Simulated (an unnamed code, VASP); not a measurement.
# Si5B4O16 (amorphous 71SiO2-29B2O3 (mol %)): VASP beside the unnamed code

One calculation is typed for both programs; each brings its own data sets. How far apart do they land? Of the first pair: The structure shown is the start of the unnamed-code relaxation below; VASP solves that cell, so the two are compared at the walk's first step.

Main program and level: unnamed code; plane waves, with VASP 6.6.1 beside it; PBE.

### Step 1. The starting structure

The cell holds 100 atoms: 20 Si, 16 B and 64 O. Cell: a = 11.220 Å, b = 11.220 Å, c = 11.220 Å, α = 90.0°, β = 90.0°, γ = 90.0°. As first built, before any earlier steps moved the atoms or strained the cell (in the runner's words): 100 atoms (20 Si, 16 B, 64 O) placed at random at 2.07 g/cm^3, melted at 4000 K for 10 ps at fixed volume with the Buckingham and Coulomb pair potential of Guillot and Sator (Geochim. Cosmochim. Acta 71, 1249 (2007)) with the boron terms of Wang et al. (J. Non-Cryst. Solids 498, 294 (2018)). Quenched from 4000 K to 300 K at 100 K/ps and fixed volume, held 5 ps, then minimised at fixed cell.

### Step 2. The unnamed code: relaxation, PBE

The unnamed code runs on its default PAW (the set named soft_2) files.

The two programs are compared at the cell with which this relaxation starts, whose forces are those of its first step.

Contents of input.yaml:

```yaml
crystal:
  lattice:
    - [11.2197, 0.0, 0.0]
    - [0.0, 11.2197, 0.0]
    - [0.0, 0.0, 11.2197]
  atoms:
    - { symbol: Si, position: [0.90873, 0.55941, 0.95062] }
    - { symbol: Si, position: [0.00044, 0.33067, 0.53757] }
    - { symbol: Si, position: [0.18562, 0.84539, 0.90248] }
    - { symbol: Si, position: [0.50026, 0.88124, 0.48446] }
    - { symbol: Si, position: [0.37932, 0.32243, 0.52503] }
    - { symbol: Si, position: [0.1178, 0.8048, 0.40347] }
    - { symbol: Si, position: [0.08789, 0.05361, 0.52174] }
    - { symbol: Si, position: [0.50842, 0.10969, 0.63514] }
    - { symbol: Si, position: [0.36159, 0.7871, 0.24791] }
    - { symbol: Si, position: [0.3888, 0.54193, 0.08934] }
    - { symbol: Si, position: [0.85602, 0.00872, 0.6298] }
    - { symbol: Si, position: [0.64484, 0.48317, 0.97137] }
    - { symbol: Si, position: [0.24451, 0.2986, 0.11785] }
    - { symbol: Si, position: [0.47572, 0.56766, 0.47378] }
    - { symbol: Si, position: [0.78122, 0.84446, 0.20786] }
    - { symbol: Si, position: [0.63548, 0.55571, 0.69385] }
    - { symbol: Si, position: [0.64268, 0.25733, 0.3176] }
    - { symbol: Si, position: [0.987, 0.29716, 0.03214] }
    - { symbol: Si, position: [0.63975, 0.02362, 0.03232] }
    - { symbol: Si, position: [0.94394, 0.58227, 0.44936] }
    - { symbol: B, position: [0.70176, 0.79452, 0.62189] }
    - { symbol: B, position: [0.17286, 0.20481, 0.89665] }
    - { symbol: B, position: [0.392, 0.93633, 0.0301] }
    - { symbol: B, position: [0.70302, 0.63367, 0.34668] }
    - { symbol: B, position: [0.37564, 0.21731, 0.31297] }
    - { symbol: B, position: [0.77885, 0.039, 0.38327] }
    - { symbol: B, position: [0.74358, 0.36452, 0.54042] }
    - { symbol: B, position: [0.19042, 0.41928, 0.68992] }
    - { symbol: B, position: [0.26873, 0.08927, 0.70237] }
    - { symbol: B, position: [0.94675, 0.66028, 0.70612] }
[... 64 atom lines left out ...]
    - { symbol: O, position: [0.98922, 0.77814, 0.71144] }
    - { symbol: O, position: [0.04515, 0.19231, 0.5059] }
    - { symbol: O, position: [0.30871, 0.91036, 0.94178] }
    - { symbol: O, position: [0.69491, 0.91594, 0.11472] }
    - { symbol: O, position: [0.3156, 0.5668, 0.96314] }
    - { symbol: O, position: [0.08407, 0.94767, 0.42029] }
kpoints:
  mp_grid: { grid: [1, 1, 1] }
hamiltonian:
  xc: pbe
scf:
  occupations: { method: fermi_dirac, width: 0.025 }
output:
  forces: true
relax:
  f_tol: 0.04
  max_steps: 250
  cell: {}
```

On the command line:

```bash
$ dft run input.yaml --threads 4 --pin off --max-ram 8192MiB --backend cpu --events-out ev --progress --plain --runs-dir out
```

Numbers of over 12 decimals in the logs are rounded to 6 here.

Log:

```text
Engine: dft, aarch64-unknown-linux-gnu
Pseudopotentials: kind: paw
Pseudopotential: Si, paw, valence charge 4, recommended cutoff 420 eV (normal), Si.paw
Pseudopotential: B, paw, valence charge 3, recommended cutoff 420 eV (normal), B.paw
Pseudopotential: O, paw, valence charge 6, recommended cutoff 420 eV (normal), O.paw
Functional definition: PBE
  parameter kappa = 0.804
  parameter beta = 0.066725
  exchange = pbe_x(kappa = kappa, mu = beta*pi^2/3)
  correlation = pbe_c(beta = beta)
Crystal: 100 atoms, lattice volume = 1412.355 Å³
Basis set: ecut = 420 eV, 27609 PW (Γ), exchange–correlation on 150×150×150 points (8 copies of the dense FFT grid, shifted against one another)
Bands: 356, of which v1, the nominal top of the filled ones, is band 256 counted from 1 (255 counted from 0)
Symmetry: 1 space group operations
Space group: P1 (ITA 1), of the structure as read, at distance tolerance 1.1e-4 Å
k-points: 1
Non-local potential: Si, projectors of the file, l = 0: 2, l = 1: 2, l = 2: 2
Non-local potential: B, projectors of the file, l = 0: 2, l = 1: 2, l = 2: 1
Non-local potential: O, projectors of the file, l = 0: 2, l = 1: 2, l = 2: 1
PAW form: soft (Blöchl's): semilocal exchange-correlation on the pseudo side does not see the compensation charge
PAW one-centre angular grid: Si, 110 points (default); XC on 64 Gauss nodes
PAW one-centre angular grid: B, 110 points (default); XC on 64 Gauss nodes
PAW one-centre angular grid: O, 110 points (default); XC on 64 Gauss nodes
Initial density: superposition of atomic densities (neutral atoms: chi_scale 0, normalization atom), corrected by the library's trained network
Initial wavefunctions: pseudopotential atomic-orbital guess
Functional: x = pbe(κ = 0.804, μ = 0.219515), c = pbe(β = 0.066725)
SCF iter   1: F=—  HF=-51617.004542 eV  |F-HF|=—  |Δ(HF+E_count)|=         —  Δρ=3.23e-3  dr2=3.59e-1  ethr=1.77e-3  ⟨swp⟩=7.0  Hψ=1779  notcnv=0  defer=57
preconditioner: auto → Resta (q_TF=auto, 2.304 Å⁻¹)  ε∞=2.9  [insulator: Δε(μ)=3.734 eV  Ē_g=16.143 eV  σ=0.025 eV  W_gap=1.00  n_scr=256 (ndim 8)  ℏωp=22.4 eV  f_vac=0.241  D(μ)=0.00/eV (n_scr^D=0)  ε∞_Penn≈2.9]
SCF iter   2: F=—  HF=-51616.917049 eV  |F-HF|=—  |Δ(HF+E_count)|=   8.75e-2  Δρ=1.56e-3  dr2=9.64e-2  ethr=7.01e-5  ⟨swp⟩=4.0  Hψ=614  notcnv=0  defer=95
SCF iter   3: F=—  HF=-51616.889425 eV  |F-HF|=—  |Δ(HF+E_count)|=   2.76e-2  Δρ=8.71e-4  dr2=2.21e-2  ethr=1.88e-5  ⟨swp⟩=2.0  Hψ=458  notcnv=0  defer=95
SCF iter   4: F=—  HF=-51616.881255 eV  |F-HF|=—  |Δ(HF+E_count)|=   8.17e-3  Δρ=3.26e-4  dr2=2.17e-3  ethr=4.32e-6  ⟨swp⟩=2.0  Hψ=573  notcnv=0  defer=95
SCF iter   5: F=—  HF=-51616.880763 eV  |F-HF|=—  |Δ(HF+E_count)|=   4.92e-4  Δρ=1.85e-4  dr2=3.99e-4  ethr=4.23e-7  ⟨swp⟩=2.0  Hψ=517  notcnv=0  defer=95
SCF iter   6: F=—  HF=-51616.880699 eV  |F-HF|=—  |Δ(HF+E_count)|=   6.40e-5  Δρ=5.65e-5  dr2=4.34e-5  ethr=7.80e-8  ⟨swp⟩=2.0  Hψ=517  notcnv=0  defer=95
SCF iter   7: F=—  HF=-51616.878210 eV  |F-HF|=—  |Δ(HF+E_count)|=   2.49e-3  Δρ=1.59e-5  dr2=4.30e-6  ethr=8.48e-9  ⟨swp⟩=2.0  Hψ=517  notcnv=0  defer=95
SCF iter   8: F=—  HF=-51616.878211 eV  |F-HF|=—  |Δ(HF+E_count)|=   1.14e-6  Δρ=1.02e-5  dr2=1.17e-6  ethr=8.39e-10  ⟨swp⟩=2.0  Hψ=517  notcnv=0  defer=95
SCF iter   9: F=-51616.878210 eV  HF=-51616.878210 eV  |F-HF|=1.05e-8  |Δ(HF+E_count)|=   1.79e-7  Δρ=2.30e-6  dr2=7.70e-8  ethr=1.95e-11  ⟨swp⟩=3.0  Hψ=1325  notcnv=0
SCF 1 converged in 9 iterations: F = -51616.878210 eV  dr2 = 7.70e-8
  greatest PAW one-centre occupation: 0.865 electrons in one spin orbital (limit 2), on the O atom at site 49 (counted from 0), in its partial waves of l = 0
relax step   1: F+E_penalty+E_count = -51616.87821046 eV  Δ(F+E_penalty+E_count) = +0.000e0 eV  max|allowed force component| = 4.095e0 eV/Å  Δτ_max = 0.0000 Å  P = -5.041 GPa  Ω = 1412.355 Å³  (9 SCF iters, dr2 threshold 1.00e-7 eV, accepted)
Crystal: 100 atoms, lattice volume = 1384.700 Å³
Basis set: ecut = 420 eV, 27111 PW (Γ), exchange–correlation on 150×150×150 points (8 copies of the dense FFT grid, shifted against one another)
Initial density: handed on by an earlier stage of this run
Initial wavefunctions: those handed on with the density
iter 1 solved again at ethr=1.31e-4 eV; its pass at ethr=3.10e-3 eV (dr2=6.69e-1 eV) is discarded
SCF iter   1: F=—  HF=-51619.659535 eV  |F-HF|=—  |Δ(HF+E_count)|=         —  Δρ=9.04e-3  dr2=6.82e-1  ethr=1.31e-4  ⟨swp⟩=4.0  Hψ=1907  notcnv=0
preconditioner: auto → Resta (q_TF=auto, 2.311 Å⁻¹)  ε∞=2.9  [insulator: Δε(μ)=3.471 eV  Ē_g=16.388 eV  σ=0.025 eV  W_gap=1.00  n_scr=260 (ndim 8)  ℏωp=22.6 eV  f_vac=0.231  D(μ)=0.00/eV (n_scr^D=0)  ε∞_Penn≈2.9]
SCF iter   2: F=—  HF=-51619.531556 eV  |F-HF|=—  |Δ(HF+E_count)|=   1.28e-1  Δρ=4.41e-3  dr2=1.40e-1  ethr=1.31e-4  ⟨swp⟩=5.0  Hψ=787  notcnv=0
[...]
0.005612      -0.005886      -0.002930
       -0.005881      -0.001494      -0.003634
       -0.002935      -0.003646      -0.000326
  P = ⅓ Tr σ = 0.0013 GPa (0.013 kbar)
--- Relaxed structure (18 steps of the walk, 14 accepted, 3 SCFs on fresh bases) ---
  F+E_penalty+E_count = -51621.60235654 eV   max|allowed force component| = 1.666e-2 eV/Å   (the final SCF, on the basis selected at the relaxed cell)
  cell:  # Å, volume = 1308.0481 Å³
    - [11.169870, -0.153622, -0.076813]
    - [-0.153622, 10.691890, -0.183151]
    - [-0.076813, -0.183151, 10.958566]
  atoms:
    - { symbol: Si, position: [0.904502, 0.557832, 0.943641] }
    - { symbol: Si, position: [0.000665923, 0.340978, 0.535784] }
    - { symbol: Si, position: [0.189126, 0.832338, 0.904757] }
    - { symbol: Si, position: [0.492072, 0.883980, 0.508117] }
    - { symbol: Si, position: [0.370796, 0.318921, 0.512302] }
    - { symbol: Si, position: [0.129230, 0.803390, 0.399826] }
    - { symbol: Si, position: [0.094258, 0.060349, 0.529355] }
    - { symbol: Si, position: [0.489635, 0.127425, 0.670570] }
    - { symbol: Si, position: [0.366922, 0.812899, 0.247525] }
    - { symbol: Si, position: [0.398682, 0.558626, 0.082280] }
    - { symbol: Si, position: [0.843544, 0.00869039, 0.623595] }
    - { symbol: Si, position: [0.647877, 0.479975, 0.973491] }
    - { symbol: Si, position: [0.240919, 0.312431, 0.112395] }
    - { symbol: Si, position: [0.485817, 0.559759, 0.466978] }
    - { symbol: Si, position: [0.786137, 0.831866, 0.195279] }
    - { symbol: Si, position: [0.632258, 0.541496, 0.696214] }
    - { symbol: Si, position: [0.642603, 0.239062, 0.321790] }
    - { symbol: Si, position: [0.983172, 0.296885, 0.039945] }
    - { symbol: Si, position: [0.647838, 0.011797, 0.023775] }
    - { symbol: Si, position: [0.948067, 0.595376, 0.450270] }
    - { symbol: B, position: [0.691986, 0.785332, 0.625905] }
    - { symbol: B, position: [0.157112, 0.211193, 0.898071] }
    - { symbol: B, position: [0.405219, 0.928206, 0.025427] }
    - { symbol: B, position: [0.711072, 0.627017, 0.341220] }
    - { symbol: B, position: [0.378806, 0.212570, 0.298766] }
    - { symbol: B, position: [0.779897, 0.024170, 0.376677] }
    - { symbol: B, position: [0.745817, 0.356056, 0.541687] }
    - { symbol: B, position: [0.189012, 0.421103, 0.678893] }
    - { symbol: B, position: [0.257154, 0.105666, 0.714169] }
    - { symbol: B, position: [0.942494, 0.670737, 0.714711] }
    - { symbol: B, position: [0.708509, 0.090276, 0.798837] }
    - { symbol: B, position: [0.038657, 0.895152, 0.732326] }
    - { symbol: B, position: [0.999440, 0.778683, 0.056470] }
    - { symbol: B, position: [0.730797, 0.264374, 0.098994] }
    - { symbol: B, position: [0.255111, 0.586328, 0.857769] }
    - { symbol: B, position: [0.315112, 0.737824, 0.528784] }
    - { symbol: O, position: [0.175691, 0.172419, 0.778207] }
    - { symbol: O, position: [0.696382, 0.098358, 0.332708] }
    - { symbol: O, position: [0.992653, 0.655840, 0.019949] }
    - { symbol: O, position: [0.689051, 0.340865, 0.997597] }
    - { symbol: O, position: [0.434252, 0.421821, 0.426284] }
    - { symbol: O, position: [0.320159, 0.214282, 0.410644] }
    - { symbol: O, position: [0.810830, 0.914466, 0.321678] }
    - { symbol: O, position: [0.917769, 0.830530, 0.132380] }
    - { symbol: O, position: [0.767216, 0.575202, 0.988743] }
    - { symbol: O, position: [0.384559, 0.826408, 0.592236] }
    - { symbol: O, position: [0.912605, 0.584011, 0.796905] }
    - { symbol: O, position: [0.096255, 0.849979, 0.017583] }
    - { symbol: O, position: [0.462957, 0.260899, 0.610593] }
    - { symbol: O, position: [0.807715, 0.111362, 0.724942] }
    - { symbol: O, position: [0.519036, 0.026637, 0.558341] }
    - { symbol: O, position: [0.396970, 0.678158, 0.181417] }
    - { symbol: O, position: [0.509168, 0.976106, -0.017401] }
    - { symbol: O, position: [0.191678, 0.693037, 0.838284] }
    - { symbol: O, position: [0.384065, 0.920240, 0.148162] }
    - { symbol: O, position: [0.262974, 0.382297, 0.586989] }
    - { symbol: O, position: [0.223020, 0.061117, 0.597401] }
    - { symbol: O, position: [0.862178, 0.241815, 0.094318] }
    - { symbol: O, position: [0.723238, 0.015954, 0.895016] }
    - { symbol: O, position: [0.663966, 0.314438, 0.455228] }
[...]
- { symbol: O, position: [0.096919, 0.326083, 0.138850] }
    - { symbol: O, position: [0.235876, 0.483533, 0.781049] }
    - { symbol: O, position: [0.970392, 0.793835, 0.755332] }
    - { symbol: O, position: [0.053032, 0.199397, 0.497871] }
    - { symbol: O, position: [0.320309, 0.887178, 0.940049] }
    - { symbol: O, position: [0.693837, 0.892962, 0.100831] }
    - { symbol: O, position: [0.337977, 0.589581, 0.950708] }
    - { symbol: O, position: [0.085880, 0.949742, 0.424203] }
```

Wall time 4.7 min (4 threads of Arm Neoverse V1, shared host); peak memory 1.7 GiB.

### Step 3. VASP: single point, PBE, start cell, pair 1

The same cell, functional, mesh and smearing now go to VASP, with its own data sets.

Lines of VASP's logs that name or quote its potential files are left out.

Contents of INCAR:

```
SYSTEM = Si5B4O16
PREC = Accurate
ENCUT = 520
EDIFF = 1E-06
NELM = 120
ISMEAR = -1
SIGMA = 0.025
LREAL = Auto
ALGO = Normal
GGA = PE
NBANDS = 328
LORBIT = 11
LWAVE = .FALSE.
LCHARG = .FALSE.
ISIF = 2
LASPH = .TRUE.
GGA_COMPAT = .FALSE.
EFERMI = MIDGAP
NCORE = 2
```

Contents of POSCAR:

```
Si5B4O16
1.0
   11.2197000000      0.0000000000      0.0000000000
    0.0000000000     11.2197000000      0.0000000000
    0.0000000000      0.0000000000     11.2197000000
Si B O
20 16 64
Direct
    0.9087319625      0.5594088969      0.9506225657
    0.0004367318      0.3306683779      0.5375723059
    0.1856199364      0.8453880229      0.9024840236
    0.5002629304      0.8812356837      0.4844603688
    0.3793238678      0.3224328636      0.5250318636
    0.1178017238      0.8047987023      0.4034688985
    0.0878900505      0.0536110591      0.5217430056
    0.5084182287      0.1096909900      0.6351417596
    0.3615872082      0.7870976942      0.2479121545
    0.3887982745      0.5419307112      0.0893428523
    0.8560211057      0.0087168106      0.6298029359
    0.6448389886      0.4831679991      0.9713717836
    0.2445074289      0.2985997843      0.1178462882
    0.4757168195      0.5676622370      0.4737827215
    0.7812240969      0.8444610818      0.2078576076
    0.6354804496      0.5557100457      0.6938509942
    0.6426820681      0.2573330838      0.3176020749
    0.9869960872      0.2971558954      0.0321398968
    0.6397497259      0.0236191699      0.0323181547
    0.9439378950      0.5822704707      0.4493613911
    0.7017567315      0.7945221352      0.6218882858
    0.1728566717      0.2048093978      0.8966460779
    0.3919980035      0.9363262832      0.0300988440
    0.7030223625      0.6336711320      0.3466759361
    0.3756428425      0.2173141884      0.3129673699
    0.7788532670      0.0390028254      0.3832722800
    0.7435760314      0.3645195504      0.5404244320
    0.1904239864      0.4192803729      0.6899204079
    0.2687326756      0.0892715492      0.7023717212
    0.9467543695      0.6602761215      0.7061240497
[... 64 atom lines left out ...]
    0.9892243108      0.7781402355      0.7114361347
    0.0451527224      0.1923135200      0.5058958796
    0.3087070064      0.9103630222      0.9417809745
    0.6949116287      0.9159424940      0.1147178623
    0.3155966737      0.5667976862      0.9631362692
    0.0840664189      0.9476723977      0.4202875300
```

Contents of KPOINTS:

```
Automatic mesh
0
Gamma
1 1 1
0 0 0
```

The projector-augmented-wave data sets are Si, B and O (PBE family, release 64).

On the command line:

```bash
$ mpirun -np 8 vasp_gam
```

Log:

```text
[banner, memory and clock lines left out]
running    8 mpi-ranks, on    1 nodes
[...]
LDA part: xc-table for (Slater+PW92), standard interpolation
 POSCAR, INCAR and KPOINTS ok, starting setup
[...]
entering main loop
       N       E                     dE             d eps       ncg     rms          rms(c)
DAV:   1     0.473866230122E+04    0.47387E+04   -0.30128E+05   680   0.151E+03
DAV:   2    -0.437331036551E+03   -0.51760E+04   -0.49905E+04   808   0.375E+02
DAV:   3    -0.868748914476E+03   -0.43142E+03   -0.42810E+03   768   0.115E+02
DAV:   4    -0.877806504937E+03   -0.90576E+01   -0.90139E+01   776   0.180E+01
[...]
DAV:  17    -0.782855020130E+03    0.15341E-04   -0.16777E-04   800   0.449E-02    0.170E-02
DAV:  18    -0.782855019160E+03    0.96929E-06   -0.69438E-05   744   0.182E-02    0.175E-02
DAV:  19    -0.782855018262E+03    0.89862E-06   -0.35251E-06   680   0.691E-03
   1 F= -.78285502E+03 E0= -.78285502E+03  d E =0.000000E+00
```

Parts of OUTCAR (step 3):

```text
  FREE ENERGIE OF THE ION-ELECTRON SYSTEM (eV)
  ---------------------------------------------------
  free  energy   TOTEN  =      -782.8550182617 eV

  energy  without entropy=     -782.8550182617  energy(sigma->0) =     -782.85501826
```

The run ends at a pressure of -4.97 GPa, with forces up to 5.1 eV/Å.

(Continued in part 2 of 2.)

[Lines on the potential files, build, host, timing and source positions are cut from VASP's logs without a mark.]

[Logs are printed without paths, hosts, clocks, repeated set-up lines and the standing remarks that a program may print on its own settings, such as how far it seeks lower states.]

[Hosts, paths, dates, database ids (printed as entryN), source tags and the programs' standing remarks are cut or masked in the printed files.]

[VASP runs that did not converge can be left out without a line of their own.]
